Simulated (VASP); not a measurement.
# CaAu5 (F-43m) in VASP: a series of runs

Runs on CaAu5. Level: PBEsol. Tasks: relaxation of cell and atoms, single point.

Program: VASP 6.6.1. These are calculated values, not measurements. Logs are shortened: lines on timing, memory, paths and dates and some standing lists are left out, and cuts for length are marked.

## Step 1: The cell of the first run

Symmetry: F-43m, No. 216, cubic system. The conventional cell has a = 7.744 Å, b = 7.744 Å, c = 7.744 Å, α = 90.00°, β = 90.00°, γ = 90.00°. Within 4.2 Å of Ca (site symmetry -43m) lie 16 Au at 3.21 to 3.35 Å. Au (site symmetry -43m) has 12 Au at 3.21 Å and 4 Ca at 3.35 Å within 4.2 Å. Within 3.6 Å of Au (site symmetry 3m) lie 9 Au at 2.73 to 3.21 Å and 3 Ca at 3.21 Å.

## Step 2: Relaxation of cell and atoms, PBEsol, target pressure -1 GPa, at which the enthalpy is minimised

The input, INCAR:

```
SYSTEM = CaAu5
PREC = Accurate
ENCUT = 500
EDIFF = 1E-7
ISMEAR = 0
SIGMA = 0.1
LREAL = .FALSE.
LASPH = .TRUE.
NELM = 120
ALGO = Normal
ISIF = 3
LWAVE = .FALSE.
LCHARG = .FALSE.
GGA = PS
IBRION = 2
NSW = 70
EDIFFG = -0.008
PSTRESS = -10.0
GGA_COMPAT = .FALSE.
NELMIN = 4
```

The input, KPOINTS:

```
regular mesh
0
G
  8 8 8
  0 0 0
```

The input, POSCAR:

```
CaAu5
1.0
    0.0000000000      3.8721049666      3.8721049666
    3.8721049666      0.0000000000      3.8721049666
    3.8721049666      3.8721049666      0.0000000000
Ca Au
1 5
Direct
    0.0000000000      0.0000000000      0.0000000000
    0.7500000000      0.7500000000      0.7500000000
    0.3753009017      0.8740972949      0.3753009017
    0.3753009017      0.3753009017      0.8740972949
    0.3753009017      0.3753009017      0.3753009017
    0.8740972949      0.3753009017      0.3753009017
```

Potentials or basis: VASP PAW PBE potentials, release 64 (Ca_sv, Au).

Started as:

```sh
> cat potpaw_PBE.64/Ca_sv/POTCAR potpaw_PBE.64/Au/POTCAR > POTCAR
> mpirun -np 1 vasp_std > vasp.out
```

OUTCAR:

```text
SYSTEM = CaAu5
   PREC = Accurate
   ENCUT = 500
   EDIFF = 1E-7
   ISMEAR = 0
   LREAL = .FALSE.
   LASPH = .TRUE.
   NELM = 120
   ISIF = 3
   GGA = PS
   IBRION = 2
   NSW = 70
   EDIFFG = -0.008
   PSTRESS = -10.0
   NELMIN = 4

 ion  position               nearest neighbor table
   1  0.000  0.000  0.000-   3 3.21   4 3.21   6 3.21   3 3.21   5 3.21   6 3.21   4 3.21   5 3.21
                             6 3.21   3 3.21   4 3.21   5 3.21   2 3.35   2 3.35   2 3.35   2 3.35
   2  0.750  0.750  0.750-   3 3.21   4 3.21   5 3.21   4 3.21   5 3.21   6 3.21   3 3.21   5 3.21
                             6 3.21   3 3.21   4 3.21   6 3.21   1 3.35   1 3.35   1 3.35   1 3.35
   3  0.375  0.874  0.375-   4 2.73   5 2.73   6 2.73   4 2.74   5 2.74   6 2.74   2 3.21   2 3.21
                             2 3.21   1 3.21   1 3.21   1 3.21
   4  0.375  0.375  0.874-   3 2.73   5 2.73   6 2.73   5 2.74   3 2.74   6 2.74   2 3.21   2 3.21
                             2 3.21   1 3.21   1 3.21   1 3.21
   5  0.375  0.375  0.375-   3 2.73   4 2.73   6 2.73   4 2.74   3 2.74   6 2.74   2 3.21   2 3.21
                             2 3.21   1 3.21   1 3.21   1 3.21
   6  0.874  0.375  0.375-   3 2.73   4 2.73   5 2.73   5 2.74   4 2.74   3 2.74   2 3.21   2 3.21
                             2 3.21   1 3.21   1 3.21   1 3.21

  LATTYP: Found a face centered cubic cell.
 ALAT       =     7.7442099332

  Lattice vectors:

 A1 = (   0.0000000000,   3.8721049666,   3.8721049666)
 A2 = (   3.8721049666,   0.0000000000,   3.8721049666)
 A3 = (   3.8721049666,   3.8721049666,   0.0000000000)

Analysis of symmetry for initial positions (statically):
=====================================================================
 Subroutine PRICEL returns:
 Original cell was already a primitive cell.

 Routine SETGRP: Setting up the symmetry group for a
 face centered cubic supercell.

 Subroutine GETGRP returns: Found 24 space group operations
 (whereof 24 operations were pure point group operations)
 out of a pool of 48 trial point group operations.

The static configuration has the point symmetry T_d .

Analysis of symmetry for dynamics (positions and initial velocities):
=====================================================================
 Subroutine PRICEL returns:
 Original cell was already a primitive cell.

 Routine SETGRP: Setting up the symmetry group for a
 face centered cubic supercell.

 Subroutine GETGRP returns: Found 24 space group operations
 (whereof 24 operations were pure point group operations)
 out of a pool of 48 trial point group operations.

The dynamic configuration has the point symmetry T_d .

 Subroutine INISYM returns: Found 24 space group operations
[... 115 lines left out ...]
   PSTRESS=  -10.0 pullay stress
   NELECT =      65.0000    total number of electrons
   NUPDOWN=      -1.0000    fix difference up-down
   EMIN   =  10.00;   EMAX   =-10.00  energy-range for DOS
   EFERMI =   0.00;   METHOD = LEGACY
   ISMEAR =     0;   SIGMA  =   0.10  broadening in eV -4-tet -1-fermi 0-gaus
   EFERMI_NEDOS =   21; number of points for ismear=-14 and -15
   IALGO  =     38    algorithm
   IMIX   =      4    mixing-type and parameters
     AMIX     =   0.40;   BMIX     =  1.00
     AMIX_MAG =   1.60;   BMIX_MAG =  1.00
  volume/ion in A,a.u.               =      19.35       130.59
  Fermi-wavevector in a.u.,A,eV,Ry     =   1.349239  2.549692 24.768663  1.820445
  Thomas-Fermi vector in A             =   2.476842
   LORBIT       =      0    0 simple, 1 ext, 2 COOP (PROOUT), +10 PAW based schemes
   GGA     = PS    functional components
   LHFCALC =     F    Hartree Fock is set to
   AEXX    =    0.0000 exact exchange contribution
   IVDW    =     0    specifies the selected vdW correction
   LEPSILON=     F    determine dielectric tensor
   LRPA    =     F    only Hartree local field effects (RPA)
 conjugate gradient relaxation of ions
 non-spin polarized calculation
 Gauss-broadening in eV      SIGMA  =   0.10
  energy-cutoff  :      500.00
  volume of cell :      116.11
 maximum number of plane-waves:      2996
   NGX = 19   NGY = 19   NGZ = 19

--------------------------------------- Ionic step        1  -------------------------------------------

 number of electron      64.9999992 magnetization

 Free energy of the ion-electron system (eV)
  ---------------------------------------------------
  ext. energy  EPLUGINS =         0.00000000
  ---------------------------------------------------
  free energy    TOTEN  =       -24.17024627 eV

  energy without entropy =      -24.16147453  energy(sigma->0) =      -24.16586040

------------------------ aborting loop because EDIFF is reached ----------------------------------------

  FORCE on cell =-STRESS in cart. coord.  units (eV):
  Direction    XX          YY          ZZ          XY          YZ          ZX
  --------------------------------------------------------------------------------------
  -------------------------------------------------------------------------------------
  Total       -0.9469384     -0.9469384     -0.9469384      0.0000000      0.0000000     -0.0000000
  in kB      -13.0665499    -13.0665499    -13.0665499      0.0000000      0.0000000     -0.0000000
  external PRESSURE =      -3.0665499 kB  Pullay stress =     -10.0000000 kB
[... 71 lines left out ...]
--------------------------------------- Ionic step        3  -------------------------------------------

 number of electron      64.9999992 magnetization

 Free energy of the ion-electron system (eV)
  ---------------------------------------------------
  ext. energy  EPLUGINS =         0.00000000
  ---------------------------------------------------
  free energy    TOTEN  =       -24.17243966 eV

  energy without entropy =      -24.16369444  energy(sigma->0) =      -24.16806705

 E-fermi :   7.7476     XC(G=0): -11.8497

 val. band max:        7.7307211393   @ k =   0.1250   0.0000   0.0000
 cond. band min:       7.8271366959   @ k =   0.0000   0.0000   0.0000
 fundamental gap:      0.0964155566
 Fermi energy:         7.7475987173

 k-point     1 :       0.0000    0.0000    0.0000
  band No.  band energies     occupation
      1     -33.1688      2.00000
      2     -14.2824      2.00000
      3     -14.2824      2.00000
      4     -14.2824      2.00000
      5      -1.8975      2.00000
      6       0.2970      2.00000
[... 997 lines left out ...]
     38      11.0734      0.00000
     39      11.2334      0.00000

 [... further k-points ...]

------------------------ aborting loop because EDIFF is reached ----------------------------------------

  FORCE on cell =-STRESS in cart. coord.  units (eV):
  Direction    XX          YY          ZZ          XY          YZ          ZX
  --------------------------------------------------------------------------------------
  -------------------------------------------------------------------------------------
  Total       -0.7229831     -0.7229831     -0.7229831     -0.0000000     -0.0000000      0.0000000
  in kB      -10.0023990    -10.0023990    -10.0023990     -0.0000000     -0.0000000      0.0000000
  external PRESSURE =      -0.0023990 kB  Pullay stress =     -10.0000000 kB
[... 25 lines left out ...]
  energy  without entropy=      -24.1636944390  energy(sigma->0) =      -24.16806705

  enthalpy is  TOTEN    =       -24.8952493428 eV   P V=       -0.7228096826

 reached required accuracy - stopping structural energy minimisation
```

CONTCAR:

```text
CaAu5
   1.00000000000000
     0.0000000000000000    3.8687278760304249    3.8687278760304249
     3.8687278760304249    0.0000000000000000    3.8687278760304249
     3.8687278760304249    3.8687278760304249   -0.0000000000000000
  Ca              Au
     1     5
Direct
     0.0000000000000000    0.0000000000000000    0.0000000000000000
     0.7500000000000000    0.7500000000000000    0.7500000000000000
     0.3753233855674969    0.8740298432975091    0.3753233855674969
     0.3753233855674969    0.3753233855674969    0.8740298432975091
     0.3753233855674969    0.3753233855674969    0.3753233855674969
     0.8740298432975091    0.3753233855674969    0.3753233855674969

  0.00000000E+00  0.00000000E+00  0.00000000E+00
  0.00000000E+00  0.00000000E+00  0.00000000E+00
  0.00000000E+00  0.00000000E+00  0.00000000E+00
  0.00000000E+00  0.00000000E+00  0.00000000E+00
  0.00000000E+00  0.00000000E+00  0.00000000E+00
  0.00000000E+00  0.00000000E+00  0.00000000E+00
```

Run time: 5.8 min. Hardware: 1 thread of Intel Xeon Platinum 8259CL at 2.50GHz (Skylake/Cascade Lake), shared host; peak memory 0.32 GiB.

What came out:

- Free energy: -24.1724 eV
- Relaxed volume: 19.30 Å³/atom
- Relaxed cell: a = 5.471 Å, b = 5.471 Å, c = 5.471 Å, α = 60.00°, β = 60.00°, γ = 60.00°
- Space group after relaxing (to 0.1 Å): F-43m (No. 216)
- Energy change on relaxing (the run minimises the enthalpy): -0.4 meV/atom
- Ionic steps: 3
- Pressure after relaxing: -1.0 GPa
- Band gap on the k mesh: zero (an odd number of electrons rules out a gap without spin polarisation)

The path:
```csv
step,energy change (eV),largest force (eV/Å),pressure (GPa),volume (Å³)
1,0.0000,0.0128,-1.31,116.11
2,-0.0038,0.0112,-0.67,115.49
3,-0.0022,0.0012,-1.00,115.81
```

Final structure:
```cif
data_structure
_symmetry_space_group_name_H-M 'P 1'
_symmetry_Int_Tables_number 1
_cell_length_a 5.4712
_cell_length_b 5.4712
_cell_length_c 5.4712
_cell_angle_alpha 60.000
_cell_angle_beta 60.000
_cell_angle_gamma 60.000
_cell_volume 115.81
loop_
_atom_site_label
_atom_site_type_symbol
_atom_site_fract_x
_atom_site_fract_y
_atom_site_fract_z
_atom_site_occupancy
Ca1 Ca 0.00000 0.00000 0.00000 1
Au1 Au 0.75000 0.75000 0.75000 1
Au2 Au 0.37532 0.87403 0.37532 1
Au3 Au 0.37532 0.37532 0.87403 1
Au4 Au 0.37532 0.37532 0.37532 1
Au5 Au 0.87403 0.37532 0.37532 1
```

Levels at points of the mesh, in eV from the Fermi level:
```
           k point  band 30  band 31  band 32  band 33  band 34  band 35
(0.00, 0.00, 0.00)    -1.67    -0.63     0.08     0.08     0.08     1.63
(0.50, 0.00, 0.00)    -2.89    -1.67    -0.57     0.65     0.65     2.18
(0.50, 0.50, 0.00)    -2.76    -2.75    -1.60     0.17     0.17     1.12
```

Caveat: the cell is relaxed towards a set pressure, so the run minimises the enthalpy, not the energy; the PAW data sets were made with another functional, which shifts forces and pressure a little; spin-orbit coupling is left out, which moves the levels of the heavy elements.

## Step 3: Single point, PBEsol

This run uses another cell than the first one, of 15.34 Å³/atom.

The input, INCAR:

```
PREC     = Accurate       # precision mode
ENCUT    = 500            # plane-wave cutoff, eV
EDIFF    = 1E-6           # SCF threshold, eV
ISMEAR   = 0              # smearing method
SIGMA    = 0.1            # smearing width, eV
LREAL    = F              # projectors in reciprocal space
LASPH    = T              # aspherical terms in the spheres
NELM     = 120            # most SCF steps
ALGO     = Normal         # electronic algorithm
ISIF     = 2              # what is computed and relaxed
LWAVE    = F              # write WAVECAR
LCHARG   = F              # write CHGCAR
GGA      = PS             # functional
NBANDS   = 42             # bands
GGA_COMPAT= F
```

The input, KPOINTS:

```
Automatic mesh
0
Gamma
  8 8 8
```

The input, POSCAR:

```
CaAu5
1.0
    0.0000000000      3.5837656536      3.5837656536
    3.5837656536      0.0000000000      3.5837656536
    3.5837656536      3.5837656536      0.0000000000
Ca Au
1 5
Direct
    0.0000000000      0.0000000000      0.0000000000
    0.7500000000      0.7500000000      0.7500000000
    0.3752005487      0.8743983539      0.3752005487
    0.3752005487      0.3752005487      0.8743983539
    0.3752005487      0.3752005487      0.3752005487
    0.8743983539      0.3752005487      0.3752005487
```

Potentials or basis: VASP PAW PBE potentials, release 64 (Ca_sv, Au).

Started as:

```sh
> cat potpaw_PBE.64/Ca_sv/POTCAR potpaw_PBE.64/Au/POTCAR > POTCAR
> mpirun -np 1 vasp_std > vasp.out
```

OUTCAR:

```text
PREC = Accurate
   ENCUT = 500
   EDIFF = 1E-6
   ISMEAR = 0
   LREAL = F
   LASPH = T
   NELM = 120
   ISIF = 2
   GGA = PS

 ion  position               nearest neighbor table
   1  0.000  0.000  0.000-   3 2.97   4 2.97   6 2.97   3 2.97   5 2.97   6 2.97   4 2.97   5 2.97
                             6 2.97   3 2.97   4 2.97   5 2.97   2 3.10   2 3.10   2 3.10   2 3.10
   2  0.750  0.750  0.750-   3 2.97   4 2.97   5 2.97   4 2.97   5 2.97   6 2.97   3 2.97   5 2.97
                             6 2.97   3 2.97   4 2.97   6 2.97   1 3.10   1 3.10   1 3.10   1 3.10
   3  0.375  0.874  0.375-   4 2.53   5 2.53   6 2.53   4 2.54   5 2.54   6 2.54   2 2.97   2 2.97
                             2 2.97   1 2.97   1 2.97   1 2.97
   4  0.375  0.375  0.874-   3 2.53   5 2.53   6 2.53   5 2.54   3 2.54   6 2.54   2 2.97   2 2.97
                             2 2.97   1 2.97   1 2.97   1 2.97
   5  0.375  0.375  0.375-   3 2.53   4 2.53   6 2.53   4 2.54   3 2.54   6 2.54   2 2.97   2 2.97
                             2 2.97   1 2.97   1 2.97   1 2.97
   6  0.874  0.375  0.375-   3 2.53   4 2.53   5 2.53   5 2.54   4 2.54   3 2.54   2 2.97   2 2.97
                             2 2.97   1 2.97   1 2.97   1 2.97

  LATTYP: Found a face centered cubic cell.
 ALAT       =     7.1675313072

  Lattice vectors:

 A1 = (   0.0000000000,   3.5837656536,   3.5837656536)
 A2 = (   3.5837656536,   0.0000000000,   3.5837656536)
 A3 = (   3.5837656536,   3.5837656536,   0.0000000000)

Analysis of symmetry for initial positions (statically):
=====================================================================
 Subroutine PRICEL returns:
 Original cell was already a primitive cell.

 Routine SETGRP: Setting up the symmetry group for a
 face centered cubic supercell.

 Subroutine GETGRP returns: Found 24 space group operations
 (whereof 24 operations were pure point group operations)
 out of a pool of 48 trial point group operations.

The static configuration has the point symmetry T_d .

Analysis of symmetry for dynamics (positions and initial velocities):
=====================================================================
 Subroutine PRICEL returns:
 Original cell was already a primitive cell.

 Routine SETGRP: Setting up the symmetry group for a
 face centered cubic supercell.

[... 141 lines left out ...]
   LEPSILON=     F    determine dielectric tensor
   LRPA    =     F    only Hartree local field effects (RPA)
 non-spin polarized calculation
 Gauss-broadening in eV      SIGMA  =   0.10
  energy-cutoff  :      500.00
  volume of cell :       92.06
 maximum number of plane-waves:      2362
 NGX is ok and might be reduce to    40
   NGX = 19   NGY = 19   NGZ = 19

 number of electron      65.0000006 magnetization

 Free energy of the ion-electron system (eV)
  ---------------------------------------------------
  ext. energy  EPLUGINS =         0.00000000
  ---------------------------------------------------
  free energy    TOTEN  =       -21.35066174 eV

  energy without entropy =      -21.34116544  energy(sigma->0) =      -21.34591359

 E-fermi :  11.1678     XC(G=0): -13.1691

 val. band max:       11.1658512610   @ k =   0.1250   0.1250   0.0000
 cond. band min:      11.2453321161   @ k =   0.5000   0.3750   0.0000
 fundamental gap:      0.0794808551
 Fermi energy:        11.1678192078

 k-point     1 :       0.0000    0.0000    0.0000
  band No.  band energies     occupation
      1     -29.1594      2.00000
      2     -10.4223      2.00000
      3     -10.4223      2.00000
      4     -10.4223      2.00000
      5      -0.9470      2.00000
      6       1.5644      2.00000
[... 1069 lines left out ...]
     41      18.2591      0.00000
     42      19.3807      0.00000

 [... further k-points ...]

------------------------ aborting loop because EDIFF is reached ----------------------------------------

  FORCE on cell =-STRESS in cart. coord.  units (eV):
  Direction    XX          YY          ZZ          XY          YZ          ZX
  --------------------------------------------------------------------------------------
  -------------------------------------------------------------------------------------
  Total       28.6386312     28.6386312     28.6386312     -0.0000000     -0.0000000      0.0000000
  in kB      498.4413163    498.4413163    498.4413163     -0.0000000     -0.0000000      0.0000000
  external PRESSURE =     498.4413163 kB  Pullay stress =       0.0000000 kB

 VOLUME and BASIS-vectors are now :
 -----------------------------------------------------------------------------
  energy-cutoff  :      500.00
  volume of cell :       92.06
      direct lattice vectors                 reciprocal lattice vectors
     0.000000000  3.583765654  3.583765654    -0.139518051  0.139518051  0.139518051
     3.583765654  0.000000000  3.583765654     0.139518051 -0.139518051  0.139518051
     3.583765654  3.583765654  0.000000000     0.139518051  0.139518051 -0.139518051

 POSITION                                       TOTAL-FORCE (eV/Angst)
 -----------------------------------------------------------------------------------
      0.00000      0.00000      0.00000         0.000000      0.000000      0.000000
      5.37565      5.37565      5.37565         0.000000      0.000000      0.000000
      4.47827      2.68926      4.47827         0.001405     -0.001405      0.001405
      4.47827      4.47827      2.68926         0.001405      0.001405     -0.001405
      2.68926      2.68926      2.68926        -0.001405     -0.001405     -0.001405
      2.68926      4.47827      4.47827        -0.001405      0.001405      0.001405
 -----------------------------------------------------------------------------------
    total drift:                                0.000000      0.000000      0.000000

  FREE ENERGIE OF THE ION-ELECTRON SYSTEM (eV)
  ---------------------------------------------------
  free  energy   TOTEN  =       -21.3506617441 eV

  energy  without entropy=      -21.3411654376  energy(sigma->0) =      -21.34591359
```

OSZICAR:

```text
N       E                     dE             d eps       ncg     rms          rms(c)
DAV:   1     0.504368228119E+03    0.50437E+03   -0.32859E+04  2436   0.151E+03
DAV:   2    -0.594098339881E+01   -0.51031E+03   -0.48578E+03  2584   0.379E+02
DAV:   3    -0.248840652159E+02   -0.18943E+02   -0.18465E+02  2918   0.716E+01
DAV:   4    -0.255526742810E+02   -0.66861E+00   -0.66565E+00  3532   0.103E+01
DAV:   5    -0.255613838578E+02   -0.87096E-02   -0.87042E-02  2874   0.120E+00    0.337E+01
DAV:   6    -0.215359797834E+02    0.40254E+01   -0.12064E+01  2732   0.238E+01    0.221E+01
DAV:   7    -0.214180028863E+02    0.11798E+00   -0.75978E-01  2758   0.573E+00    0.109E+01
DAV:   8    -0.213530276715E+02    0.64975E-01   -0.88264E-02  3104   0.217E+00    0.847E-01
DAV:   9    -0.213510163559E+02    0.20113E-02   -0.54442E-03  2840   0.579E-01    0.216E-01
DAV:  10    -0.213506922075E+02    0.32415E-03   -0.20773E-03  2934   0.297E-01    0.471E-02
DAV:  11    -0.213506684081E+02    0.23799E-04   -0.18047E-04  2794   0.831E-02    0.208E-02
DAV:  12    -0.213506612105E+02    0.71976E-05   -0.20640E-05  3100   0.293E-02    0.576E-03
DAV:  13    -0.213506617441E+02   -0.53362E-06   -0.44824E-06  2936   0.948E-03
   1 F= -.21350662E+02 E0= -.21345914E+02  d E =-.949631E-02
```

Wall time 2 min (1 thread of Oxide Virtual Turin-like, shared host); peak memory 0.24 GiB.

Results:

```yaml
Free_energy: -21.3507 eV
Pressure: 49.8 GPa
Band_gap_on_the_k_mesh: zero (an odd number of electrons rules out a gap without spin polarisation)
```

Forces in eV/Å, atoms in the order of the input:
```
Ca   0.000  0.000  0.000
Au   0.000  0.000  0.000
Au   0.001 -0.001  0.001
Au   0.001  0.001 -0.001
Au  -0.001 -0.001 -0.001
Au  -0.001  0.001  0.001
```

Levels at points of the mesh, in eV from the Fermi level:
```csv
k point,band 30,band 31,band 32,band 33,band 34,band 35
"(0.00, 0.00, 0.00)",-1.36,-1.00,-0.35,-0.35,-0.35,2.10
"(0.50, 0.00, 0.00)",-3.33,-1.36,-0.64,0.55,0.55,2.82
"(0.50, 0.50, 0.00)",-3.12,-3.03,-1.83,0.70,0.70,1.50
```

Caveat: the cell stands under pressure; the PAW data sets were made with another functional, which shifts forces and pressure a little; spin-orbit coupling is left out, which moves the levels of the heavy elements.

(Part 1 of 2 ends here.)

The gap in the log of VASP goes by the Fermi energy; the results here count the filled bands.